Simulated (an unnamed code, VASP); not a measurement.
**Al61GaO93 (amorphous Al2O3): VASP beside the unnamed code**

Wanted: the spread between two codes on one cell, functional and k mesh. Of the first pair: The structure shown is the start of the unnamed-code relaxation below; VASP solves that cell, so the two are compared at the walk's first step.

Method: plane waves, with VASP 6.6.1 beside it; RPBE, in the unnamed code.

## (1) The structure

The cell holds 155 atoms: 61 Al, 1 Ga and 93 O. Cell: a = 11.819 Å, b = 11.819 Å, c = 11.819 Å, α = 90.0°, β = 90.0°, γ = 90.0°. It derives from Al2O3 (amorphous Al2O3). As first built, before any earlier steps moved the atoms or strained the cell (in the runner's words): 155 atoms (62 Al, 93 O) placed at random at 3.18 g/cm^3, melted at 5000 K for 10 ps at fixed volume with the Morse and Coulomb pair potential with partial charges (Pedone, Malavasi, Menziani, Cormack and Segre, J. Phys. Chem. B 110, 11780 (2006)). Quenched from 5000 K to 300 K at 20 K/ps and fixed volume, held 5 ps, then minimised at fixed cell. Nearest the centre at fractional (0.346, 0.877, 0.127): Ga62 at 0.00 Å, O151 at 1.81 Å, O129 at 1.86 Å, O128 at 1.86 Å, O131 at 1.98 Å, O133 at 2.04 Å, O101 at 2.38 Å, Al33 at 2.86 Å.

## (2) the unnamed code: relaxation, RPBE

The unnamed code runs on its default PAW (the set named soft_2) files.

The two programs are compared at the cell with which this relaxation starts, whose forces are those of its first step.

The input, input.yaml:

```yaml
crystal:
  lattice:
    - [11.8191, 0.0, 0.0]
    - [0.0, 11.8191, 0.0]
    - [0.0, 0.0, 11.8191]
  atoms:
    - { symbol: Al, position: [0.68313, 0.31262, 0.47211] }
    - { symbol: Al, position: [0.21087, 0.26019, 0.51358] }
[... 2 atom lines left out ...]
    - { symbol: Al, position: [0.43944, 0.62277, 0.19137] }
[... 21 atom lines left out ...]
    - { symbol: Al, position: [0.12908, 0.49218, 0.55617] }
[... 3 atom lines left out ...]
    - { symbol: Al, position: [0.28474, 0.38447, 0.73628] }
[... 1 atom line left out ...]
    - { symbol: Al, position: [0.70813, 0.58365, 0.14703] }
[... 9 atom lines left out ...]
    - { symbol: Al, position: [0.05006, 0.01741, 0.87505] }
[... 1 atom line left out ...]
    - { symbol: Al, position: [0.79234, 0.53603, 0.43814] }
[... 1 atom line left out ...]
    - { symbol: Al, position: [0.5509, 0.34236, 0.67713] }
[... 3 atom lines left out ...]
    - { symbol: Al, position: [0.15391, 0.59545, 0.81142] }
    - { symbol: Al, position: [0.47637, 0.20601, 0.23265] }
[... 1 atom line left out ...]
    - { symbol: Al, position: [0.71678, 0.76716, 0.33588] }
    - { symbol: Al, position: [0.10141, 0.07773, 0.37035] }
[... 1 atom line left out ...]
    - { symbol: Al, position: [0.30888, 0.49595, 0.98135] }
    - { symbol: Al, position: [0.21652, 0.1263, 0.15809] }
    - { symbol: Al, position: [0.45532, 0.82803, 0.36385] }
    - { symbol: Al, position: [0.19118, 0.78795, 0.94497] }
[... 1 atom line left out ...]
    - { symbol: Al, position: [0.50171, 0.9463, 0.61511] }
[... 9 atom lines left out ...]
    - { symbol: O, position: [0.45628, 0.67996, 0.35096] }
    - { symbol: O, position: [0.26865, 0.76108, 0.44502] }
[... 4 atom lines left out ...]
    - { symbol: O, position: [0.64085, 0.67302, 0.03291] }
[... 4 atom lines left out ...]
    - { symbol: O, position: [0.57741, 0.56268, 0.22809] }
[... 2 atom lines left out ...]
    - { symbol: O, position: [0.284, 0.62274, 0.23566] }
[... 5 atom lines left out ...]
    - { symbol: O, position: [0.33469, 0.19188, 0.20065] }
[... 3 atom lines left out ...]
    - { symbol: O, position: [0.56298, 0.84591, 0.9068] }
    - { symbol: O, position: [0.4662, 0.65683, 0.82808] }
[... 3 atom lines left out ...]
    - { symbol: O, position: [0.32718, 0.86268, 0.92724], spin: 0.6 }
[... 5 atom lines left out ...]
    - { symbol: O, position: [0.20885, 3.0e-05, 0.43791] }
[... 2 atom lines left out ...]
    - { symbol: O, position: [0.22868, 0.64452, 0.98003] }
    - { symbol: O, position: [0.60009, 0.86983, 0.32714] }
[... 1 atom line left out ...]
    - { symbol: O, position: [0.07838, 0.88719, 0.95174] }
[... 5 atom lines left out ...]
    - { symbol: O, position: [0.70226, 0.89623, 0.0883] }
    - { symbol: O, position: [0.43229, 0.53687, 0.06136] }
    - { symbol: O, position: [0.44705, 0.8505, 0.50975] }
[... 6 atom lines left out ...]
    - { symbol: O, position: [0.47943, 0.95245, 0.09138], spin: 0.6 }
    - { symbol: O, position: [0.44763, 0.75683, 0.12387], spin: 0.6 }
[... 1 atom line left out ...]
    - { symbol: O, position: [0.19397, 0.80764, 0.11344], spin: 0.6 }
[... 1 atom line left out ...]
    - { symbol: O, position: [0.25208, 0.00943, 0.06973], spin: 0.6 }
    - { symbol: O, position: [0.5051, 0.11059, 0.34904] }
[... 4 atom lines left out ...]
    - { symbol: O, position: [0.42642, 0.10576, 0.93679] }
    - { symbol: O, position: [0.15631, 0.74464, 0.80035] }
    - { symbol: O, position: [0.07649, 0.80801, 0.33603] }
[... 1 atom line left out ...]
    - { symbol: O, position: [0.20091, 0.06014, 0.84409] }
    - { symbol: O, position: [0.12426, 0.02394, 0.23152] }
[... 5 atom lines left out ...]
    - { symbol: O, position: [0.01794, 0.07121, 0.02139] }
    - { symbol: O, position: [0.34393, 0.89238, 0.27971], spin: 0.6 }
[... 1 atom line left out ...]
    - { symbol: O, position: [0.57815, 0.17595, 0.1311] }
[... 1 atom line left out ...]
    - { symbol: O, position: [0.94375, 0.89019, 0.16103] }
magnetization:
  spin_polarized: true
kpoints:
  mp_grid: { grid: [1, 1, 1] }
hamiltonian:
  xc: rpbe
scf:
  occupations: { method: fermi_dirac, width: 0.025 }
  lower_state_search: "off"
output:
  forces: true
  eigenvalues: true
relax:
  f_tol: 0.05
  max_steps: 90
```

Launch:

```bash
$ dft run input.yaml --threads 4 --pin off --max-ram 8192MiB --backend cpu --events-out ev --progress --plain --runs-dir out
```

Numbers of over 12 decimals in the logs are rounded to 6 here.

Log:

```text
Engine: dft, x86_64-unknown-linux-gnu
Pseudopotentials: kind: paw
Pseudopotential: Al, paw, valence charge 3, recommended cutoff 420 eV (normal), Al.paw
Pseudopotential: Ga, paw, valence charge 13, recommended cutoff 420 eV (normal), Ga.paw
Pseudopotential: O, paw, valence charge 6, recommended cutoff 420 eV (normal), O.paw
Functional definition: RPBE
  parameter kappa = 0.804
  parameter beta = 0.066725
  exchange = rpbe_x(kappa = kappa, mu = beta*pi^2/3)
  correlation = pbe_c(beta = beta)
Crystal: 155 atoms, lattice volume = 1651.023 Å³
Basis set: ecut = 420 eV, 32423 PW (Γ), exchange–correlation on 160×160×160 points (8 copies of the dense FFT grid, shifted against one another)
Bands: 535, of which v1, the nominal top of the filled ones, is band 377 counted from 1 (376 counted from 0)
Symmetry: 1 space group operations
Space group: P1 (ITA 1), of the structure as read, at distance tolerance 1.2e-4 Å
Magnetic group: BNS 1.1 (UNI 1), of the structure as read, at distance tolerance 1.2e-4 Å
k-points: 1
Non-local potential: Al, projectors of the file, l = 0: 2, l = 1: 2, l = 2: 1
Non-local potential: Ga, projectors of the file, l = 0: 2, l = 1: 2, l = 2: 3, l = 3: 1
Non-local potential: O, projectors of the file, l = 0: 2, l = 1: 2, l = 2: 1
PAW form: soft (Blöchl's): semilocal exchange-correlation on the pseudo side does not see the compensation charge
PAW frozen core: Al, regenerated for the run's functional, and the local potential with it (the file was generated under x = pbe(κ = 0.804, μ = 0.219515), c = pbe(β = 0.066725))
PAW frozen core: Ga, regenerated for the run's functional, and the local potential with it (the file was generated under x = pbe(κ = 0.804, μ = 0.219515), c = pbe(β = 0.066725))
PAW frozen core: O, regenerated for the run's functional, and the local potential with it (the file was generated under x = pbe(κ = 0.804, μ = 0.219515), c = pbe(β = 0.066725))
PAW one-centre angular grid: Al, 110 points (default); XC on 64 Gauss nodes
PAW one-centre angular grid: Ga, 590 points (default); XC on 64 Gauss nodes
PAW one-centre angular grid: O, 110 points (default); XC on 64 Gauss nodes
Initial density: superposition of atomic densities (chi_scale 0.1, normalization cell, long waves kept (reshape's long-wave potential 0.42 eV rms))
Starting moments: Σ|m| = 4.2 μB on 7 of 155 sites
Initial wavefunctions: pseudopotential atomic-orbital guess
Functional: x = rpbe, c = pbe(β = 0.066725)
SCF iter   1: F=—  HF=-89969.118562 eV  |F-HF|=—  |Δ(HF+E_count)|=         —  Δρ=6.86e-2 (↑6.22e-2 ↓6.86e-2)  dr2=2.84e2  dr2_m=2.30e0  M=0.000 μB ∫|m|=0.643 μB  β_m=0.30  ethr=3.10e-3  ⟨swp⟩=6.0  Hψ=4596  notcnv=0  defer=107
preconditioner: auto → Resta (q_TF=auto, 2.394 Å⁻¹)  ε∞=3.1  [insulator: Δε(μ)=4.551 eV  Ē_g=17.190 eV  σ=0.025 eV  W_gap=1.00  n_scr=388 (ndim 8)  ℏωp=25.1 eV  f_vac=0.003  D(μ)=0.00/eV (n_scr^D=0)  ε∞_Penn≈3.1]
spin=Collinear: Resta preconditioning applied to the charge; magnetization (m = ρ↑ − ρ↓) channel mixes plain (no charge-response kernel on spin).
SCF iter   2: F=—  HF=-89907.101198 eV  |F-HF|=—  |Δ(HF+E_count)|=    6.20e1  Δρ=3.32e-2 (↑2.87e-2 ↓3.32e-2)  dr2=6.69e1  dr2_m=1.18e0  M=0.000 μB ∫|m|=0.524 μB  β_m=0.30  ethr=3.10e-3  ⟨swp⟩=2.0  Hψ=2001  notcnv=0  defer=301
SCF iter   3: F=—  HF=-89893.156167 eV  |F-HF|=—  |Δ(HF+E_count)|=    1.39e1  Δρ=1.82e-2 (↑1.78e-2 ↓1.82e-2)  dr2=1.02e1  dr2_m=6.15e-1  M=0.000 μB ∫|m|=0.458 μB  β_m=0.30  ethr=3.10e-3  ⟨swp⟩=3.5  Hψ=2168  notcnv=0  defer=302
SCF iter   4: F=—  HF=-89893.327923 eV  |F-HF|=—  |Δ(HF+E_count)|=   1.72e-1  Δρ=5.90e-3 (↑5.90e-3 ↓4.59e-3)  dr2=3.16e-1  dr2_m=3.19e-1  M=0.000 μB ∫|m|=0.366 μB  β_m=0.30  ethr=1.35e-3  ⟨swp⟩=2.5  Hψ=1588  notcnv=0  defer=302
SCF iter   5: F=—  HF=-89893.583792 eV  |F-HF|=—  |Δ(HF+E_count)|=   2.56e-1  Δρ=4.12e-3 (↑4.12e-3 ↓3.37e-3)  dr2=1.22e-1  dr2_m=1.71e-1  M=0.000 μB ∫|m|=0.276 μB  β_m=0.30  ethr=4.19e-5  ⟨swp⟩=2.0  Hψ=1582  notcnv=0  defer=302
SCF iter   6: F=—  HF=-89893.755713 eV  |F-HF|=—  |Δ(HF+E_count)|=   1.72e-1  Δρ=2.61e-3 (↑2.61e-3 ↓2.56e-3)  dr2=2.45e-2  dr2_m=9.28e-2  M=0.000 μB ∫|m|=0.219 μB  β_m=0.30  ethr=1.62e-5  ⟨swp⟩=3.0  Hψ=1376  notcnv=0  defer=302
SCF iter   7: F=—  HF=-89893.814521 eV  |F-HF|=—  |Δ(HF+E_count)|=   5.88e-2  Δρ=1.87e-3 (↑1.83e-3 ↓1.87e-3)  dr2=3.69e-3  dr2_m=5.09e-2  M=0.000 μB ∫|m|=0.174 μB  β_m=0.30  ethr=3.25e-6  ⟨swp⟩=2.5  Hψ=1688  notcnv=0  defer=302
Mixer restart at iter 7: flushing history
spin-set hold released at iteration 7 (site moments contracting): the magnetisation degrees of freedom join the quasi-Newton model from the next iteration; the mixer history was flushed
[...]
- { symbol: Al, position: [0.855584, 0.851319, 0.542569] }
    - { symbol: Al, position: [0.692993, 0.191699, 0.843371] }
    - { symbol: Al, position: [0.154303, 0.595353, 0.810329] }
    - { symbol: Al, position: [0.476069, 0.206847, 0.231724] }
    - { symbol: Al, position: [0.175914, 0.629558, 0.124874] }
    - { symbol: Al, position: [0.718172, 0.766184, 0.335919] }
    - { symbol: Al, position: [0.101219, 0.078196, 0.370395] }
    - { symbol: Al, position: [0.294595, 0.618202, 0.390900] }
    - { symbol: Al, position: [0.309073, 0.495859, 0.981598] }
    - { symbol: Al, position: [0.215224, 0.128218, 0.158096] }
    - { symbol: Al, position: [0.457934, 0.826767, 0.366168] }
    - { symbol: Al, position: [0.189942, 0.788333, 0.944701] }
    - { symbol: Al, position: [0.624367, 0.017102, 0.364875] }
    - { symbol: Al, position: [0.501445, 0.946042, 0.615584] }
    - { symbol: O, position: [0.621640, 0.452153, 0.430494] }
    - { symbol: O, position: [0.348910, 0.248630, 0.453829] }
    - { symbol: O, position: [0.607681, 0.992442, 0.717512] }
    - { symbol: O, position: [0.842269, 0.000114997, 0.576567] }
    - { symbol: O, position: [0.231479, 0.398813, 0.319357] }
    - { symbol: O, position: [0.905967, 0.216993, 0.346425] }
    - { symbol: O, position: [0.742672, 0.180222, 0.518996] }
    - { symbol: O, position: [0.231636, 0.389213, 0.592218] }
    - { symbol: O, position: [0.725491, 0.812367, 0.593040] }
    - { symbol: O, position: [0.456160, 0.678983, 0.352107] }
    - { symbol: O, position: [0.268179, 0.759380, 0.448430] }
    - { symbol: O, position: [0.973248, 0.013474, 0.400676] }
    - { symbol: O, position: [0.684114, 0.654284, 0.428662] }
    - { symbol: O, position: [0.747460, 0.314959, 0.908249] }
    - { symbol: O, position: [0.180330, 0.150847, 0.615864] }
    - { symbol: O, position: [0.643556, 0.672549, 0.032219] }
    - { symbol: O, position: [0.781591, 0.132302, 0.739581] }
    - { symbol: O, position: [0.00591957, 0.955551, 0.734739] }
    - { symbol: O, position: [0.139541, 0.334168, 0.795025] }
    - { symbol: O, position: [0.842335, 0.507950, 0.080387] }
    - { symbol: O, position: [0.578240, 0.562685, 0.228879] }
    - { symbol: O, position: [0.274417, 0.503237, 0.830618] }
    - { symbol: O, position: [0.699224, 0.692483, 0.782716] }
    - { symbol: O, position: [0.284418, 0.624684, 0.235579] }
[...]
- { symbol: O, position: [0.996556, 0.786286, 0.551885] }
    - { symbol: O, position: [0.939969, 0.721749, 0.749292] }
    - { symbol: O, position: [0.015510, 0.072041, 0.019919] }
    - { symbol: O, position: [0.345003, 0.893510, 0.287126] }
    - { symbol: O, position: [0.818574, 0.586205, 0.595554] }
    - { symbol: O, position: [0.575698, 0.180893, 0.127116] }
    - { symbol: O, position: [0.778707, 0.712126, 0.205459] }
    - { symbol: O, position: [0.945301, 0.890180, 0.161285] }
```

Elapsed: 3.6 min, on 4 threads of Intel Xeon 6975P-C (Granite Rapids), shared host; peak memory 4.4 GiB.

In the SCF lines HF is the Harris–Foulkes energy and dr2 the Hartree energy of the density residual, in eV; the loop may stop once dr2 is under the threshold and the program's other checks hold. Hψ counts applications of the Hamiltonian.

## (3) VASP: single point, RPBE, start cell, pair 1

The same cell, functional, mesh and smearing now go to VASP, with its own data sets.

Lines of VASP's logs that name or quote its potential files are left out.

The input, INCAR:

```
SYSTEM = Al61GaO93
PREC = Accurate
ENCUT = 520
EDIFF = 1E-06
NELM = 200
ISMEAR = -1
SIGMA = 0.025
LREAL = Auto
ALGO = Normal
GGA = RP
NBANDS = 485
ISPIN = 2
MAGMOM = 0 -0 0 0 -0 0 0 -0 0 -0 -0 -0 0 -0 -0 -0 -0 0 0 -0 -0 -0 0 0 -0 0 -0 0 0 0 0 -0 -0 -0 0 0 0 0 0 -0 -0 -0 0 -0 -0 -0 0 0 -0 0 0 0 0 0 0 0 0 0 0 -0 0 0 -0 -0 -0 -0 -0 0 0 0 -0 0 0 0 0 0 0 0 0 0 0 0 0 -0 -0 -0 -0 -0 0 -0 0 -0 0 -0 0 -0 0 -0 0 0 0 0 0 -0 0 -0 -0 0 -0 0 -0 -0 -0 0 -0 -0 -0 -0 0 -0 -0 -0 -0 0 0 0 -0 0 0 0 -0 0 0 -0 -0 -0 -0 -0 -0 0 0 -0 -0 0 0 0 -0 -0 0 0 -0 0 0 -0 0
LORBIT = 11
LWAVE = .FALSE.
LCHARG = .FALSE.
ISIF = 2
LASPH = .TRUE.
GGA_COMPAT = .FALSE.
```

The input, POSCAR:

```
Al61GaO93
1.0
   11.8191000000      0.0000000000      0.0000000000
    0.0000000000     11.8191000000      0.0000000000
    0.0000000000      0.0000000000     11.8191000000
Al Ga O
61 1 93
Direct
    0.6831315413      0.3126210964      0.4721087054
    0.2108705401      0.2601890161      0.5135839446
[... 2 atom lines left out ...]
    0.4394412434      0.6227716154      0.1913682091
[... 21 atom lines left out ...]
    0.5743415319      0.8242759601      0.0645311403
[... 3 atom lines left out ...]
    0.2158793817      0.8698293440      0.3581998629
[... 1 atom line left out ...]
    0.3093467354      0.0149165334      0.9321268117
[... 9 atom lines left out ...]
    0.4356084643      0.8033860446      0.8393786329
[... 1 atom line left out ...]
    0.5452191791      0.0724336032      0.0357979880
[... 1 atom line left out ...]
    0.0808437191      0.9383201767      0.0969532367
[... 3 atom lines left out ...]
    0.4763729895      0.2060139943      0.2326488481
    0.1759694055      0.6302510343      0.1249841358
[... 1 atom line left out ...]
    0.1014121211      0.0777301148      0.3703496882
    0.2946840284      0.6186004010      0.3905796550
[... 1 atom line left out ...]
    0.2165224086      0.1263040333      0.1580915637
    0.4553223173      0.8280325913      0.3638517315
    0.1911820697      0.7879533975      0.9449704292
    0.6240322867      0.0172432757      0.3654339163
[... 1 atom line left out ...]
    0.3458808200      0.8765472836      0.1270739735
[... 9 atom lines left out ...]
    0.4562783968      0.6799587109      0.3509573487
    0.2686498972      0.7610816390      0.4450169641
[... 4 atom lines left out ...]
    0.6408525184      0.6730207884      0.0329128275
[... 4 atom lines left out ...]
    0.5774128318      0.5626824377      0.2280884331
[... 2 atom lines left out ...]
    0.2839979355      0.6227377719      0.2356609217
[... 5 atom lines left out ...]
    0.3346870743      0.1918758620      0.2006497957
[... 3 atom lines left out ...]
    0.5629785686      0.8459104331      0.9068033945
    0.4662030104      0.6568266619      0.8280833566
[... 3 atom lines left out ...]
    0.3271822728      0.8626798995      0.9272364224
[... 5 atom lines left out ...]
    0.2088483895      0.0000338435      0.4379098239
[... 2 atom lines left out ...]
    0.2286806948      0.6445160799      0.9800323206
    0.6000879932      0.8698293440      0.3271399684
[... 1 atom line left out ...]
    0.0783816027      0.8871910721      0.9517391341
[... 5 atom lines left out ...]
    0.7022615935      0.8962272931      0.0882977553
    0.4322917989      0.5368682895      0.0613583099
    0.4470475755      0.8504962307      0.5097511655
[... 6 atom lines left out ...]
    0.4794273676      0.9524498481      0.0913775161
    0.4476313763      0.7568258158      0.1238672995
[... 1 atom line left out ...]
    0.1939741605      0.8076418678      0.1134434940
[... 1 atom line left out ...]
    0.2520834920      0.0094338824      0.0697261213
    0.5050976809      0.1105921771      0.3490367287
[... 4 atom lines left out ...]
    0.4264199474      0.1057610140      0.9367887572
    0.1563063177      0.7446421470      0.8003485883
    0.0764863653      0.8080141466      0.3360323544
[... 1 atom line left out ...]
    0.2009120830      0.0601399430      0.8440913437
    0.1242565001      0.0239358327      0.2315235509
[... 5 atom lines left out ...]
    0.0179370680      0.0712067755      0.0213891075
    0.3439263565      0.8923775922      0.2797082688
[... 1 atom line left out ...]
    0.5781489284      0.1759524837      0.1311013529
[... 1 atom line left out ...]
    0.9437520623      0.8901862240      0.1610274894
```

The input, KPOINTS:

```
Automatic mesh
0
Gamma
1 1 1
0 0 0
```

Potentials, in the order of the species: Al, Ga_d and O (PBE family, release 64).

Launch:

```bash
$ export OMP_NUM_THREADS=3
$ mpirun -np 1 vasp_gam
```

Log:

```text
[banner, memory and clock lines left out]
running    1 mpi-ranks, on    1 nodes
[...]
Offloading initialized ...    1 GPUs detected
[...]
|                                                                             |
|               ----> ADVICE to this user running VASP <----                  |
|                                                                             |
|     You enforced a specific xc type in the INCAR file but a different       |
|     [... a line on the potential file left out ...]
|     I HOPE YOU KNOW WHAT YOU ARE DOING!                                     |
|                                                                             |

 LDA part: xc-table for (Slater+PW92), standard interpolation
 POSCAR, INCAR and KPOINTS ok, starting setup
[...]
entering main loop
       N       E                     dE             d eps       ncg     rms          rms(c)
DAV:   1     0.787446721828E+04    0.78745E+04   -0.41961E+05  1940   0.159E+03
DAV:   2    -0.418364087566E+03   -0.82928E+04   -0.79071E+04  2500   0.405E+02
DAV:   3    -0.120941848330E+04   -0.79105E+03   -0.78232E+03  2270   0.141E+02
DAV:   4    -0.123687668740E+04   -0.27458E+02   -0.27305E+02  2416   0.286E+01
[...]
DAV:  17    -0.108161111919E+04   -0.32225E-05   -0.42016E-05  2432   0.187E-02    0.154E-02
DAV:  18    -0.108161111842E+04    0.77019E-06   -0.47522E-05  2272   0.144E-02    0.741E-03
DAV:  19    -0.108161111928E+04   -0.85698E-06   -0.85597E-06  2280   0.531E-03
   1 F= -.10816111E+04 E0= -.10816111E+04  d E =-.929696E-11  mag=    -0.0000
```

OUTCAR, selected parts (step 3):

```text
 magnetization (x)
# of ion       s       p       d       tot
------------------------------------------
    1        0.000   0.000   0.000   0.000
    2        0.000   0.000   0.000   0.000
    3        0.000  -0.000   0.000  -0.000
    4        0.000  -0.000   0.000  -0.000
    5       -0.000  -0.000   0.000  -0.000
    6       -0.000  -0.000   0.000  -0.000
[...]
153       -0.000   0.000   0.000   0.000
  154       -0.000  -0.000   0.000  -0.000
  155       -0.000   0.000   0.000   0.000
--------------------------------------------------
tot         -0.000   0.000  -0.000  -0.000
```

The run ends at a pressure of 5.59 GPa, with forces up to 1.8 eV/Å.

## (4) Comparison

Known differences besides the potentials themselves: the cutoff is 420 eV in the unnamed code and 520 eV in VASP (PREC = Accurate, projectors in real space); the unnamed code makes its cores anew for this functional, VASP keeps those of its PBE data sets. Total energies have different zeros and are not compared.

Forces on 7 of the 155 atoms, those with the largest forces and the largest differences (eV/Å; atoms numbered as in POSCAR):

```tsv
atom	unnamed code x, y, z	VASP x, y, z
Ga62	-0.902, 0.022, -0.573	-0.861, 0.021, -0.524
O101	-0.034, -0.036, -0.463	-0.039, -0.031, -0.490
O128	1.303, 0.597, -0.287	1.336, 0.621, -0.318
O129	1.074, -1.108, -0.052	1.108, -1.135, -0.047
O131	-0.941, -0.366, -0.076	-0.981, -0.380, -0.091
O133	-0.558, 0.712, -0.337	-0.583, 0.768, -0.353
O151	-0.005, 0.166, 1.797	-0.009, 0.135, 1.817
```

The forces differ by 12 meV/Å r.m.s., which is 7.5 % of the r.m.s. force of 0.158 eV/Å (both taken over all components). Moments aren't recorded for both runs of this pair, so they may hold unlike magnetic states.

## (5) the unnamed code: relaxation, RPBE

This run makes the geometry at which the two programs are then compared.

The structure compared here is the end of the unnamed-code relaxation.

This is the run of step 2 again, met here at its other cell.

[end of part 1 of 2]

[Lines on the potential files, build, host, timing and source positions are cut from VASP's logs without a mark.]

[Logs are printed without paths, hosts, clocks, repeated set-up lines and the standing remarks that a program may print on its own settings, such as how far it seeks lower states.]

[Hosts, paths, dates, database ids (printed as entryN), source tags and the programs' standing remarks are cut or masked in the printed files.]

[VASP runs that did not converge can be left out without a line of their own.]
